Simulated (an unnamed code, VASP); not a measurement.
**Ti2AlN: VASP beside the unnamed code**

Wanted: the spread between two codes on one cell, functional and k mesh. The structure shown comes from an earlier run, which isn't shown and may have moved the atoms alone.

Calculated with the unnamed code; plane waves, with VASP 6.6.1 beside it; PBEsol.

## 1. Set-up

Symmetry: P6_3/mmc, No. 194, hexagonal system. The conventional cell has a = 2.964 Å, b = 2.964 Å, c = 13.531 Å, α = 90.00°, β = 90.00°, γ = 120.00°. Nearest to Ti lie 3 N at 2.06 Å. Nearest to Al lie 6 Ti at 2.81 Å and 6 Al at 2.96 Å. Nearest to N lie 6 Ti at 2.06 Å. Farther neighbours and most contacts between anions are not listed.

As a file:

```cif
data_structure
_symmetry_space_group_name_H-M 'P 1'
_symmetry_Int_Tables_number 1
_cell_length_a 2.9638
_cell_length_b 2.9638
_cell_length_c 13.5305
_cell_angle_alpha 90.000
_cell_angle_beta 90.000
_cell_angle_gamma 120.000
_cell_volume 102.93
loop_
_atom_site_label
_atom_site_type_symbol
_atom_site_fract_x
_atom_site_fract_y
_atom_site_fract_z
_atom_site_occupancy
Ti1 Ti 0.33333 0.66667 0.08509 1
Ti2 Ti 0.66667 0.33333 0.58509 1
Ti3 Ti 0.66667 0.33333 0.91491 1
Ti4 Ti 0.33333 0.66667 0.41491 1
Al5 Al 0.33333 0.66667 0.75000 1
Al6 Al 0.66667 0.33333 0.25000 1
N7 N 0.00000 0.00000 0.00000 1
N8 N 0.00000 0.00000 0.50000 1
```

## 2. The unnamed code: elastic constants, PBEsol

The unnamed code runs on its default PAW (the set named soft_2) files.

Elastic constants are differences of stresses under small strains, so they test the stress and the mesh.

input.yaml reads:

```yaml
crystal:
  lattice:
    - [2.9637621527, 0.0, 0.0]
    - [-1.4818810763, 2.566693315, 0.0]
    - [0.0, 0.0, 13.5305476165]
  atoms:
    - { symbol: Ti, position: [0.3333333333, 0.6666666667, 0.0850922325] }
    - { symbol: Ti, position: [0.6666666667, 0.3333333333, 0.5850922325] }
    - { symbol: Ti, position: [0.6666666667, 0.3333333333, 0.9149077675] }
    - { symbol: Ti, position: [0.3333333333, 0.6666666667, 0.4149077675] }
    - { symbol: Al, position: [0.3333333333, 0.6666666667, 0.75] }
    - { symbol: Al, position: [0.6666666667, 0.3333333333, 0.25] }
    - { symbol: "N", position: [0.0, 0.0, 0.0] }
    - { symbol: "N", position: [0.0, 0.0, 0.5] }
kpoints:
  mp_grid: { grid: [9, 9, 2] }
hamiltonian:
  xc: pbesol
scf:
  occupations: { method: methfessel_paxton, width: 0.25 }
output:
  forces: true
  stress: true
  eigenvalues: true
elastic:
  mode: relaxed_ion
  stencil: two_point
  amplitude: 0.01
```

Run with:

```bash
dft run input.yaml --threads 8 --pin off --max-ram 16384MiB --backend cpu --events-out ev --progress --plain --runs-dir out
```

Numbers of over 12 decimals in the logs are rounded to 6 here.

The log of the run:

```text
Engine: dft, x86_64-unknown-linux-gnu
Pseudopotentials: kind: paw
Pseudopotential: Ti, paw, valence charge 12, recommended cutoff 420 eV (normal), Ti.paw
Pseudopotential: Al, paw, valence charge 3, recommended cutoff 420 eV (normal), Al.paw
Pseudopotential: N, paw, valence charge 5, recommended cutoff 420 eV (normal), N.paw
Functional definition: PBEsol
  exchange = pbesol_x
  correlation = pbesol_c
Crystal: 8 atoms, lattice volume = 102.928 Å³
Basis set: ecut = 420 eV, 1977 PW (Γ), exchange–correlation on 48×48×192 points (8 copies of the dense FFT grid, shifted against one another)
Bands: 40, of which v1, the nominal top of the filled ones, is band 32 counted from 1 (31 counted from 0)
Symmetry: 24 space group operations
Space group: P63/mmc (ITA 194), of the structure as read, at distance tolerance 4.7e-5 Å
k-points: 24 of 162
Non-local potential: Ti, projectors of the file, l = 0: 3, l = 1: 2, l = 2: 3, l = 3: 1
Non-local potential: Al, projectors of the file, l = 0: 2, l = 1: 2, l = 2: 1
Non-local potential: N, projectors of the file, l = 0: 2, l = 1: 2, l = 2: 1
PAW form: soft (Blöchl's): semilocal exchange-correlation on the pseudo side does not see the compensation charge
PAW frozen core: Ti, regenerated for the run's functional, and the local potential with it (the file was generated under x = pbe(κ = 0.804, μ = 0.219515), c = pbe(β = 0.066725))
PAW frozen core: Al, regenerated for the run's functional, and the local potential with it (the file was generated under x = pbe(κ = 0.804, μ = 0.219515), c = pbe(β = 0.066725))
PAW frozen core: N, regenerated for the run's functional, and the local potential with it (the file was generated under x = pbe(κ = 0.804, μ = 0.219515), c = pbe(β = 0.066725))
PAW one-centre angular grid: Ti, 590 points (default); XC on 64 Gauss nodes
PAW one-centre angular grid: Al, 110 points (default); XC on 64 Gauss nodes
PAW one-centre angular grid: N, 110 points (default); XC on 64 Gauss nodes
Initial density: superposition of atomic densities (neutral atoms: chi_scale 0, normalization atom), corrected by the library's trained network
Initial wavefunctions: pseudopotential atomic-orbital guess
Functional: x = pbesol(κ = 0.804, μ = 0.123457), c = pbesol(β = 0.046)
SCF iter   1: F=—  HF=-11711.985644 eV  |F-HF|=—  |Δ(HF+E_count)|=         —  Δρ=1.02e-2  dr2=2.36e-1  ethr=1.77e-3  ⟨swp⟩=5.0  Hψ=3728  notcnv=0
preconditioner: auto → Kerker (q_TF=auto, 2.521 Å⁻¹)  [metal: Δε(μ)=0.051 eV  Ē_g=6.703 eV  σ=0.250 eV  W_gap=0.17  n_scr=28 (ndim 8)  ℏωp=20.7 eV  f_vac=0.000  D(μ)=3.99/eV (n_scr^D=40)]
SCF iter   2: F=—  HF=-11711.953616 eV  |F-HF|=—  |Δ(HF+E_count)|=   3.20e-2  S|Δr|=    0.00e0  Δρ=4.01e-3  dr2=5.45e-2  ethr=3.69e-4  ⟨swp⟩=1.5  Hψ=1175  notcnv=0
SCF iter   3: F=—  HF=-11711.946568 eV  |F-HF|=—  |Δ(HF+E_count)|=   7.05e-3  S|Δr|=    0.00e0  Δρ=9.11e-4  dr2=3.43e-3  ethr=8.52e-5  ⟨swp⟩=2.0  Hψ=1082  notcnv=0
SCF iter   4: F=—  HF=-11711.946070 eV  |F-HF|=—  |Δ(HF+E_count)|=   4.98e-4  S|Δr|=    0.00e0  Δρ=3.73e-4  dr2=3.90e-4  ethr=5.36e-6  ⟨swp⟩=2.0  Hψ=1125  notcnv=0
SCF iter   5: F=—  HF=-11711.946000 eV  |F-HF|=—  |Δ(HF+E_count)|=   7.01e-5  S|Δr|=    0.00e0  Δρ=1.33e-4  dr2=2.23e-5  ethr=6.09e-7  ⟨swp⟩=2.0  Hψ=1241  notcnv=0
SCF iter   6: F=—  HF=-11711.945947 eV  |F-HF|=—  |Δ(HF+E_count)|=   5.21e-5  S|Δr|=    0.00e0  Δρ=2.86e-5  dr2=5.62e-7  ethr=3.49e-8  ⟨swp⟩=2.0  Hψ=1305  notcnv=0
SCF iter   7: F=—  HF=-11711.945949 eV  |F-HF|=—  |Δ(HF+E_count)|=   1.77e-6  S|Δr|=    0.00e0  Δρ=4.77e-6  dr2=1.69e-8  ethr=8.78e-10  ⟨swp⟩=2.1  Hψ=1344  notcnv=0  defer=2
SCF iter   8: F=—  HF=-11711.945949 eV  |F-HF|=—  |Δ(HF+E_count)|=   2.06e-9  S|Δr|=    0.00e0  Δρ=1.32e-6  dr2=1.81e-9  ethr=2.63e-11  ⟨swp⟩=2.0  Hψ=1627  notcnv=0  defer=2
SCF iter   9: F=—  HF=-11711.945949 eV  |F-HF|=—  |Δ(HF+E_count)|=  2.29e-10  S|Δr|=    0.00e0  Δρ=2.45e-7  dr2=1.10e-10  ethr=2.83e-12  ⟨swp⟩=2.2  Hψ=1515  notcnv=0  defer=2
SCF iter  10: F=—  HF=-11711.945949 eV  |F-HF|=—  |Δ(HF+E_count)|=  2.55e-11  S|Δr|=    0.00e0  Δρ=7.88e-8  dr2=9.74e-12  ethr=1.72e-13 (applied; sched 1.00e-12)  ⟨swp⟩=2.0  Hψ=1219  notcnv=0  defer=27
[...]
SCF 1 converged in 12 iterations: F = -11711.945949 eV  dr2 = 4.86e-14
  greatest PAW one-centre occupation: 0.999 electrons in one spin orbital (limit 2), on the Ti atom at site 3 (counted from 0), in its partial waves of l = 0
[...]
SCF 32 converged in 8 iterations: F = -11711.941620 eV  dr2 = 5.08e-14
relax step   4: F+E_penalty+E_count = -11711.94161993 eV  Δ(F+E_penalty+E_count) = -5.608e-7 eV  max|allowed force component| = 4.259e-5 eV/Å  Δτ_max = 0.0001 Å  (8 SCF iters, accepted)
[...]
SCF iter   1: F=—  HF=-11711.941661 eV  |F-HF|=—  |Δ(HF+E_count)|=         —  Δρ=1.34e-6  dr2=2.64e-9  ethr=3.46e-12  ⟨swp⟩=5.9  Hψ=8882  notcnv=0
SCF iter   2: F=—  HF=-11711.941620 eV  |F-HF|=—  |Δ(HF+E_count)|=   4.13e-5  S|Δr|=    0.00e0  Δρ=6.06e-7  dr2=4.76e-10  ethr=3.46e-12  ⟨swp⟩=3.0  Hψ=3881  notcnv=0
SCF iter   3: F=—  HF=-11711.941620 eV  |F-HF|=—  |Δ(HF+E_count)|=  2.91e-11  S|Δr|=    0.00e0  Δρ=3.98e-7  dr2=2.09e-10  ethr=7.43e-13 (applied; sched 1.00e-12)  ⟨swp⟩=1.1  Hψ=2008  notcnv=0
[...]
SCF iter  10: F=-11711.941620 eV  HF=-11711.941620 eV  |F-HF|=0.00e0  |Δ(HF+E_count)|=  1.82e-12  S|Δr|=    0.00e0  Δρ=1.03e-9  dr2=1.39e-15  ethr=1.00e-12  ⟨swp⟩=3.1  Hψ=7031  notcnv=0
SCF 33 converged in 10 iterations: F = -11711.941620 eV  dr2 = 1.39e-15
SCF converged after 10 iterations
Stability not checked: this state was not tested for a lower state beside it, because cold or Methfessel-Paxton smearing, or corrected tetrahedra, fill the levels in a way that the test cannot read (fill_not_monotonic; see scf.lower_state_search)
Free energy (F): -11711.945949 eV
Harris-Foulkes:  -11711.945949 eV  (|F-HF|=0.00e0)
Internal energy: -11711.937070 eV  (E = F + TS)
E sigma→0 (E₀):  -11711.943729 eV
Entropy (-TS):   -0.008879 eV (-1.110 meV/atom)
Fermi energy:    12.963598 eV
--- Per-component energies (eV) ---
  E_band       = -578.671445
  E_kinetic    = 1407.764778
  E_local      = -5834.895443  (includes V_loc(G=0)·N_el)
  E_nonlocal   = 144.946756
  E_hartree    = 2567.684628
  E_xc         = -591.511650
  E_vxc        = -705.601834  (∫ρ·V_xc dr)
  E_paw        = -5243.799151  (= ΣΔE_a)
  E_vpaw       = -726.255558  (= ΣTr[D̂ρ^β])
  E_aug_tail   = 0.000601  (compensation charges beyond the density's cutoff)
  E_ewald      = -4162.779602
  E_core_change = 0.652013  (= ΣΔE_core)
  E_smearing   = -0.008879  (= −TS)
  E_closure    = 0.000000  (closes the sum)
  Σ components = -11711.945949   (vs F -11711.945949, Δ=0.00e0)
--- Forces (eV/Å), atoms counted from 1 ---
  atom   1  Ti    -0.00000000     0.00000000    -0.00000228
  atom   2  Ti     0.00000000    -0.00000000    -0.00000228
  atom   3  Ti     0.00000000    -0.00000000     0.00000228
  atom   4  Ti    -0.00000000     0.00000000     0.00000228
  atom   5  Al    -0.00000000     0.00000000     0.00000000
  atom   6  Al     0.00000000    -0.00000000     0.00000000
  atom   7  N     -0.00000000     0.00000000     0.00000000
  atom   8  N     -0.00000000    -0.00000000     0.00000000
  max |Σ_I F_I| component: 1.36e-16 eV/Å
--- Stress (GPa, compression-positive) ---
       -0.000442       0.000000       0.000000
        0.000000      -0.000442       0.000000
        0.000000       0.000000       0.001482
  P = ⅓ Tr σ = 0.0002 GPa (0.002 kbar)
--- Band table (eV; the first three rows and the last of 24) ---
  k-point 0: bands = [... 28 lower, 12.4495, 12.9899, 13.4282, 13.4282, 13.4456, 13.4456, 14.4647, 14.4647, ... 4 higher]
  k-point 1: bands = [... 28 lower, 12.7817, 12.7817, 13.4368, 13.4368, 13.4368, 13.4368, 14.4865, 14.4865, ... 4 higher]
  k-point 2: bands = [... 28 lower, 12.5263, 12.9288, 12.9405, 13.1470, 13.6134, 13.6377, 13.8649, 14.2453, ... 4 higher]
  k-point 23: bands = [... 28 lower, 11.3427, 11.3427, 11.8371, 11.8371, 12.7370, 12.7370, 14.1316, 14.1316, ... 4 higher]
--- Elastic constants: 3 strain directions × 2 members + reference (group order 24) ---
  dense FFT box of the reference and of every strained cell: 24×24×96
  strains applied: 11, 33, 23; error gains: componentwise 1.00 (the most a stress slope's error grows in a printed constant), spectral 1.41 (1 for all six strains in a standard setting)
  reference relaxed by the batch: 2 steps; max|allowed force component| 6.99e-5 eV/Å at the deck's positions, 2.24e-6 at the last accepted step, 2.28e-6 by the solve of record
  largest displacement 2.9e-6 Å; the constants are those of the deck's cell at these positions:
  atoms:
    - { symbol: Ti, position: [0.333333, 0.666667, 0.085092] }
    - { symbol: Ti, position: [0.666667, 0.333333, 0.585092] }
    - { symbol: Ti, position: [0.666667, 0.333333, 0.914908] }
    - { symbol: Ti, position: [0.333333, 0.666667, 0.414908] }
    - { symbol: Al, position: [0.333333, 0.666667, 0.75] }
    - { symbol: Al, position: [0.666667, 0.333333, 0.25] }
    - { symbol: N, position: [0, 0, 0.0] }
    - { symbol: N, position: [0, 0, 0.5] }
  C = ∂σ_k/∂η_j (tension-positive GPa; Voigt order 11 22 33 23 13 12):
       324.579     79.754     94.752      0.000      0.000     -0.000
        79.754    324.579     94.752      0.000      0.000      0.000
        94.674     94.674    303.876      0.000      0.000      0.000
         0.000      0.000      0.000    133.686     -0.000      0.000
         0.000      0.000      0.000     -0.000    133.686      0.000
        -0.000      0.000      0.000      0.000      0.000    122.412
  reference stress σ⁰ (GPa):      0.000      0.000     -0.001     -0.000     -0.000     -0.000
  C* (energy form; C + prestress term) asymmetry max|C*_kj − C*_jk| = 7.995e-2 GPa — a small one proves nothing (zero by symmetry where the batch's group is 432, −43m or m−3m); a large one is finite-difference/SCF noise where every solve meets its electron count
  moduli (Voigt/Reuss/Hill, GPa): K = 165.71/165.70/165.70   G = 123.55/122.63/123.09   E = 295.98   ν = 0.202
  mechanically stable: yes (min eigenvalue of sym C = 122.41 GPa)
  strain η (Voigt 11):  stress-route row diagonal C_11 = 324.58 GPa, energy-path curvature d²(F+E_count+ΔE)/dδ²/Ω₀ = 324.50 GPa
         δ    σ_11 (GPa)             F (eV)   n_scf  n_hpsi   n_pw
    -1.000e-2      -3.3589      -11711.9352562      10   35029   2030   relax 6 steps, max|allowed force component| 5.34e-6 eV/Å
     1.000e-2       3.1327      -11711.9357041      10   35180   2064   relax 3 steps, max|allowed force component| 4.76e-5 eV/Å
  strain η (Voigt 33):  stress-route row diagonal C_33 = 303.88 GPa, energy-path curvature d²(F+E_count+ΔE)/dδ²/Ω₀ = 303.71 GPa
         δ    σ_33 (GPa)             F (eV)   n_scf  n_hpsi   n_pw
    -1.000e-2      -3.1257      -11711.9359098      10   16743   2034   relax 3 steps, max|allowed force component| 1.92e-6 eV/Å
     1.000e-2       2.9519      -11711.9363760      10   16748   2067   relax 3 steps, max|allowed force component| 6.79e-6 eV/Å
  strain η (Voigt 23):  stress-route row diagonal C_44 = 133.69 GPa, energy-path curvature d²(F+E_count+ΔE)/dδ²/Ω₀ = 133.69 GPa
         δ    σ_23 (GPa)             F (eV)   n_scf  n_hpsi   n_pw
    -1.000e-2      -1.3369      -11711.9416199      10   35131   2044   relax 5 steps, max|allowed force component| 1.11e-5 eV/Å
     1.000e-2       1.3369      -11711.9416199      10   35242   2044   relax 4 steps, max|allowed force component| 4.26e-5 eV/Å
```

Run time: 67 s. Hardware: 8 threads of Intel Xeon at 2.70GHz, shared host; peak memory 0.74 GiB.

The column dr2 measures how far the density is from self-consistency, as an energy; F and HF (Harris–Foulkes) agree once it is small.

(Continued in part 2 of 2.)

[Lines on the potential files, build, host, timing and source positions are cut from VASP's logs without a mark.]

[Logs are printed without paths, hosts, clocks, repeated set-up lines and the standing remarks that a program may print on its own settings, such as how far it seeks lower states.]

[Hosts, paths, dates, database ids (printed as entryN), source tags and the programs' standing remarks are cut or masked in the printed files.]

[VASP runs that did not converge can be left out without a line of their own.]
